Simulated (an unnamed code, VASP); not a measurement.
**ZrO2: VASP beside the unnamed code**

One calculation is typed for both programs; each brings its own data sets. How far apart do they land? The cell is taken from a series of runs on this material, whose earlier steps may have relaxed, scaled, displaced or heated it; both programs get it as it stands.

Method: plane waves, with VASP 6.6.1 beside it; LDA, in the unnamed code.

## Step 1: Starting point

It takes space group P4_2/nmc (No. 137, tetragonal). The conventional cell has a = 3.452 Å, b = 3.452 Å, c = 4.888 Å, α = 90.00°, β = 90.00°, γ = 90.00°. Nearest to O lie 4 Zr at 2.08 to 2.15 Å. Zr has 8 O at 2.08 to 2.15 Å nearest. Farther neighbours and most contacts between anions are not listed.

Coordinates:

```cif
data_structure
_symmetry_space_group_name_H-M 'P4_2/nmc:1'
_symmetry_Int_Tables_number 137
_cell_length_a 3.4518
_cell_length_b 3.4518
_cell_length_c 4.8881
_cell_angle_alpha 90.000
_cell_angle_beta 90.000
_cell_angle_gamma 90.000
_cell_volume 58.24
loop_
_atom_site_label
_atom_site_type_symbol
_atom_site_symmetry_multiplicity
_atom_site_Wyckoff_symbol
_atom_site_fract_x
_atom_site_fract_y
_atom_site_fract_z
_atom_site_occupancy
O1 O 4 d 0.00000 0.50000 0.23671 1
Zr1 Zr 2 a 0.00000 0.00000 0.00000 1
```

## Step 2: unnamed code: zone-centre phonons, LDA

The unnamed code runs on its PAW soft_1 files.

Second derivatives magnify differences that forces hide, and they need a tight electronic threshold.

Contents of input.yaml:

```yaml
crystal:
  lattice:
    - [3.4518128257, 0.0, 0.0]
    - [0.0, 3.4518128257, 0.0]
    - [0.0, 0.0, 4.8881066862]
  atoms:
    - { symbol: O, position: [0.0, 0.5, 0.2367105993] }
    - { symbol: O, position: [0.0, 0.5, 0.7367105993] }
    - { symbol: O, position: [0.5, 0.0, 0.2632894007] }
    - { symbol: O, position: [0.5, 0.0, 0.7632894007] }
    - { symbol: Zr, position: [0.0, 0.0, 0.0] }
    - { symbol: Zr, position: [0.5, 0.5, 0.5] }
kpoints:
  mp_grid: { grid: [8, 8, 6] }
hamiltonian:
  xc: lda
  pseudopotentials: { kind: paw, paw: { folder: soft_1 }, xc_functional: pbe }
scf:
  occupations: { method: fixed }
output:
  eigenvalues: true
phonons:
  method: dfpt
  dielectric: true
  rigid_motions: translations
```

Run with:

```bash
$ dft run input.yaml --threads 8 --pin off --max-ram 16384MiB --backend cpu --events-out ev --progress --plain --runs-dir out
```

Numbers of over 12 decimals in the logs are rounded to 6 here.

Log:

```text
Engine: dft, aarch64-unknown-linux-gnu
Pseudopotentials: kind: paw
Pseudopotential: O, paw, valence charge 6, recommended cutoff 420 eV (normal), soft_1/O.paw
Pseudopotential: Zr, paw, valence charge 12, recommended cutoff 420 eV (normal), soft_1/Zr.paw
Functional definition: SPW92
  exchange = slater_x
  correlation = pw_c
Crystal: 6 atoms, lattice volume = 58.242 Å³
Basis set: ecut = 420 eV, 1125 PW (Γ), exchange–correlation on 48×48×72 points (8 copies of the dense FFT grid, shifted against one another)
Bands: 30, of which v1, the nominal top of the filled ones, is band 24 counted from 1 (23 counted from 0)
Symmetry: 16 space group operations
k-points: 196 of 384 (irreducible under 1 space group operation, time reversal used)
Non-local potential: O, projectors of the file, l = 0: 2, l = 1: 2, l = 2: 1
Non-local potential: Zr, projectors of the file, l = 0: 3, l = 1: 2, l = 2: 2, l = 3: 1
PAW form: soft (Blöchl's): semilocal exchange-correlation on the pseudo side does not see the compensation charge
PAW frozen core: O, regenerated for the run's functional, and the local potential with it (the file was generated under x = pbe(κ = 0.804, μ = 0.219515), c = pbe(β = 0.066725))
PAW frozen core: Zr, regenerated for the run's functional, and the local potential with it (the file was generated under x = pbe(κ = 0.804, μ = 0.219515), c = pbe(β = 0.066725))
PAW one-centre angular grid: O, 110 points (default); XC on 64 Gauss nodes
PAW one-centre angular grid: Zr, 590 points (default); XC on 64 Gauss nodes
Initial density: superposition of atomic densities (chi_scale 0.1, normalization cell, long waves kept (reshape's long-wave potential 0.00 eV rms))
Initial wavefunctions: pseudopotential atomic-orbital guess
Functional: x = slater, c = lda
SCF iter   1: F=—  HF=-10387.290507 eV  |F-HF|=—  |Δ(HF+E_count)|=         —  Δρ=6.75e-2  dr2=2.48e0  ethr=3.10e-3  ⟨swp⟩=4.3  Hψ=21966  notcnv=0  defer=443
preconditioner: auto → Resta (q_TF=auto, 2.642 Å⁻¹)  ε∞=4.4  [insulator: Δε(μ)=4.206 eV  Ē_g=17.623 eV  n_scr=20 (ndim 8)  ℏωp=32.3 eV  f_vac=0.000  ε∞_Penn≈4.4]
SCF iter   2: F=—  HF=-10386.883605 eV  |F-HF|=—  |Δ(HF+E_count)|=   4.07e-1  Δρ=3.55e-2  dr2=5.73e-1  ethr=3.10e-3  ⟨swp⟩=2.3  Hψ=10207  notcnv=0  defer=636
SCF iter   3: F=—  HF=-10386.765570 eV  |F-HF|=—  |Δ(HF+E_count)|=   1.18e-1  Δρ=1.39e-2  dr2=1.39e-1  ethr=1.19e-3  ⟨swp⟩=2.1  Hψ=8430  notcnv=0  defer=670
SCF iter   4: F=—  HF=-10386.733161 eV  |F-HF|=—  |Δ(HF+E_count)|=   3.24e-2  Δρ=3.32e-3  dr2=4.99e-3  ethr=2.90e-4  ⟨swp⟩=2.1  Hψ=9051  notcnv=0  defer=767
SCF iter   5: F=—  HF=-10386.734080 eV  |F-HF|=—  |Δ(HF+E_count)|=   9.19e-4  Δρ=4.00e-4  dr2=8.36e-5  ethr=1.04e-5  ⟨swp⟩=2.1  Hψ=6230  notcnv=0  defer=784
SCF iter   6: F=—  HF=-10386.734134 eV  |F-HF|=—  |Δ(HF+E_count)|=   5.45e-5  Δρ=8.20e-5  dr2=1.59e-6  ethr=1.74e-7  ⟨swp⟩=2.2  Hψ=9724  notcnv=0  defer=448
SCF iter   7: F=—  HF=-10386.734135 eV  |F-HF|=—  |Δ(HF+E_count)|=   2.60e-7  Δρ=5.68e-6  dr2=9.18e-9  ethr=3.32e-9  ⟨swp⟩=2.1  Hψ=8124  notcnv=0  defer=392
SCF iter   8: F=—  HF=-10386.734135 eV  |F-HF|=—  |Δ(HF+E_count)|=   9.91e-9  Δρ=1.04e-6  dr2=2.90e-10  ethr=1.91e-11  ⟨swp⟩=2.0  Hψ=10064  notcnv=0  defer=392
SCF iter   9: F=-10386.734135 eV  HF=-10386.734135 eV  |F-HF|=1.09e-11  |Δ(HF+E_count)|=  1.62e-10  Δρ=2.07e-7  dr2=1.18e-11  ethr=1.00e-12  ⟨swp⟩=12.6  Hψ=34524  notcnv=0
SCF 1 converged in 9 iterations: F = -10386.734135 eV  dr2 = 1.18e-11
  greatest PAW one-centre occupation: 0.994 electrons in one spin orbital (limit 2), on the Zr atom at site 5 (counted from 0), in its partial waves of l = 0
DFPT response loops at Γ: preconditioner auto → none (the input reference at scf.mixing.eps_inf says where Resta's filter doesn't serve); β = 0.50; Broyden in place of MSR1
── the response to a field inside a basis, on 8×8×6 k-points: an SCF that follows is theirs, and a resumed run solves both again ──
Bands: 25, of which v1, the nominal top of the filled ones, is band 24 counted from 1 (23 counted from 0)
k-points: 30 of 384
Initial density: handed on by an earlier stage of this run
Initial wavefunctions: pseudopotential atomic-orbital guess (no wavefunctions were taken with the density)
Eigensolver: Dense (30 Hₖ)
SCF iter   1: F=—  HF=-10386.729986 eV  |F-HF|=—  |Δ(HF+E_count)|=         —  Δρ=5.46e-4  dr2=3.19e-5  ethr=1.00e-1
preconditioner: auto → Resta (q_TF=auto, 2.642 Å⁻¹)  ε∞=5.1  [insulator: Δε(μ)=3.885 eV  Ē_g=16.029 eV  n_scr=20 (ndim 8)  ℏωp=32.3 eV  f_vac=0.011  ε∞_Penn≈5.1]
SCF iter   2: F=—  HF=-10386.729975 eV  |F-HF|=—  |Δ(HF+E_count)|=   1.04e-5  Δρ=2.35e-4  dr2=8.52e-6  ethr=6.66e-8
SCF iter   3: F=—  HF=-10386.729973 eV  |F-HF|=—  |Δ(HF+E_count)|=   2.04e-6  Δρ=9.31e-5  dr2=9.14e-7  ethr=1.77e-8
SCF iter   4: F=-10386.729973 eV  HF=-10386.729973 eV  |F-HF|=4.48e-9  |Δ(HF+E_count)|=   2.38e-7  Δρ=4.99e-6  dr2=1.12e-8  ethr=1.90e-9
SCF 1 converged in 4 iterations: F = -10386.729973 eV  dr2 = 1.12e-8
DFPT response loops at Γ: mixed as the last ones told, above
SCF converged after 9 iterations
Free energy (F): -10386.734135 eV
Harris-Foulkes:  -10386.734135 eV  (|F-HF|=1.09e-11)
Internal energy: -10386.734135 eV  (E = F + TS)
E sigma→0 (E₀):  -10386.734135 eV
Fermi energy:    13.772035 eV
--- Per-component energies (eV) ---
  E_band       = -37.580314
  E_kinetic    = 1330.280449
  E_local      = -2041.277692  (includes V_loc(G=0)·N_el)
  E_nonlocal   = 371.605971
  E_hartree    = 708.429852
  E_xc         = -598.994854
  E_vxc        = -740.417183  (∫ρ·V_xc dr)
  E_paw        = -6326.550757  (= ΣΔE_a)
  E_vpaw       = -374.634818  (= ΣTr[D̂ρ^β])
  E_aug_tail   = 0.003122  (compensation charges beyond the density's cutoff)
  E_ewald      = -3831.358711
  E_core_change = 1.128486  (= ΣΔE_core)
  E_smearing   = -0.000000  (= −TS)
  E_closure    = 0.000000  (closes the sum)
  Σ components = -10386.734135   (vs F -10386.734135, Δ=0.00e0)
--- Band table (eV; the first three rows and the last of 196) ---
  k-point 0: bands = [... 20 lower, 13.2529, 13.2529, 13.2649, 13.7185, 17.4467, 17.5980, 17.9901, 19.1990, ... 2 higher]
  k-point 1: bands = [... 20 lower, 12.5513, 13.1901, 13.2869, 13.2869, 17.5412, 17.9146, 18.1189, 19.0492, ... 2 higher]
  k-point 2: bands = [... 20 lower, 12.9810, 12.9810, 13.3408, 13.3408, 17.8119, 18.4046, 18.4111, 18.6721, ... 2 higher]
  k-point 195: bands = [... 20 lower, 12.2534, 12.2534, 13.5836, 13.5836, 18.8280, 18.8280, 19.0077, 19.0077, ... 2 higher]
--- Phonons (Γ-DFPT): 5 representative perturbations + reference, on 196 of 384 k-points (Σ response iterations 16) ---
  k mesh reduced under 1 symmetry operation, with k and −k counted as one. Each operation leaves every solved perturbation unchanged. A smaller set is not considered because the run solves the response to a homogeneous field
  ASR residual: 1.045e-4 → 0.000e0 eV/Å²; symmetrization residual: 2.284e-5 eV/Å²
  ASR residual per site (eV/Å²): 1.05e-4 1.05e-4 1.05e-4 1.05e-4 6.45e-5 6.45e-5
  Γ frequencies (cm⁻¹): 0.00 0.00 0.00 113.62 177.17 177.17 321.35 321.35 365.44 394.39 435.15 435.15 611.97 611.97 663.53 686.25 686.25 765.63
  ε∞ (high-frequency dielectric tensor):
        5.749423     0.000000     0.000000
        0.000000     5.749423     0.000000
        0.000000     0.000000     5.679685
  ε⁰ (static dielectric tensor: ions relaxed, cell fixed):
       24.812805     0.000000    -0.000000
        0.000000    24.812805     0.000000
       -0.000000     0.000000    22.969221
  ε⁰ − ε∞ (ionic part):
       19.063382     0.000000    -0.000000
        0.000000    19.063382     0.000000
       -0.000000     0.000000    17.289536
  softest optical mode at Γ: 113.62 cm⁻¹; the repairs (sum rule, projections) moved no ω² at Γ by more than (2.96 cm⁻¹)²
  Born effective charges Z* (e; rows j = field, columns β = displacement):
    site 0:
        -2.66042    0.00000    0.00000
        -0.00000   -3.11322   -0.00000
         0.00000    0.00000   -2.84471
    site 1:
        -3.11322    0.00000    0.00000
        -0.00000   -2.66042    0.00000
        -0.00000    0.00000   -2.84471
    site 2:
        -2.66042    0.00000   -0.00000
         0.00000   -3.11322    0.00000
        -0.00000   -0.00000   -2.84471
    site 3:
        -3.11322   -0.00000   -0.00000
        -0.00000   -2.66042   -0.00000
         0.00000   -0.00000   -2.84471
    site 4:
         5.77364    0.00000   -0.00000
        -0.00000    5.77364   -0.00000
        -0.00000   -0.00000    5.68943
    site 5:
[...]
Z* charge neutrality: 2.123e-3 e pre-enforcement
  solved inside a basis spanned on kpoints, on 8×8×6 k-points, its susceptibility summed on 12×12×8: ε∞ is read to err by 1.5e-2, Z* by 2.2e-2 e (field_mesh: kpoints solves on kpoints); Z* is corrected for what the basis lacks
  optical modes at Γ without the LO–TO term, one row a degenerate level:
      ω (cm⁻¹)  modes    IR ((D/Å)²/amu)
[...]
optical modes at Γ + LO–TO along q̂ = [1.0000, 0.0000, 0.0000]:
      ω (cm⁻¹)  modes    IR ((D/Å)²/amu)
[...]
optical modes at Γ + LO–TO along q̂ = [0.0000, 1.0000, 0.0000]:
      ω (cm⁻¹)  modes    IR ((D/Å)²/amu)
[...]
optical modes at Γ + LO–TO along q̂ = [0.0000, 0.0000, 1.0000]:
      ω (cm⁻¹)  modes    IR ((D/Å)²/amu)
[...]
321.35      2            79.9928
        394.39      1             0.0000
        435.15      2            50.4599
        611.97      2             0.0000
        663.53      1             0.0000
        686.25      2             0.0000
        734.90      1            63.0504
        765.63      1             0.0000
```

The job ended after 48 s (8 threads of Arm Neoverse V1, shared host; peak memory 1.6 GiB).

The column dr2 measures how far the density is from self-consistency, as an energy; F and HF (Harris–Foulkes) agree once it is small.

[end of part 1 of 3]

[Lines on the potential files, build, host, timing and source positions are cut from VASP's logs without a mark.]

[Logs are printed without paths, hosts, clocks, repeated set-up lines and the standing remarks that a program may print on its own settings, such as how far it seeks lower states.]

[Hosts, paths, dates, database ids (printed as entryN), source tags and the programs' standing remarks are cut or masked in the printed files.]

[VASP runs that did not converge can be left out without a line of their own.]
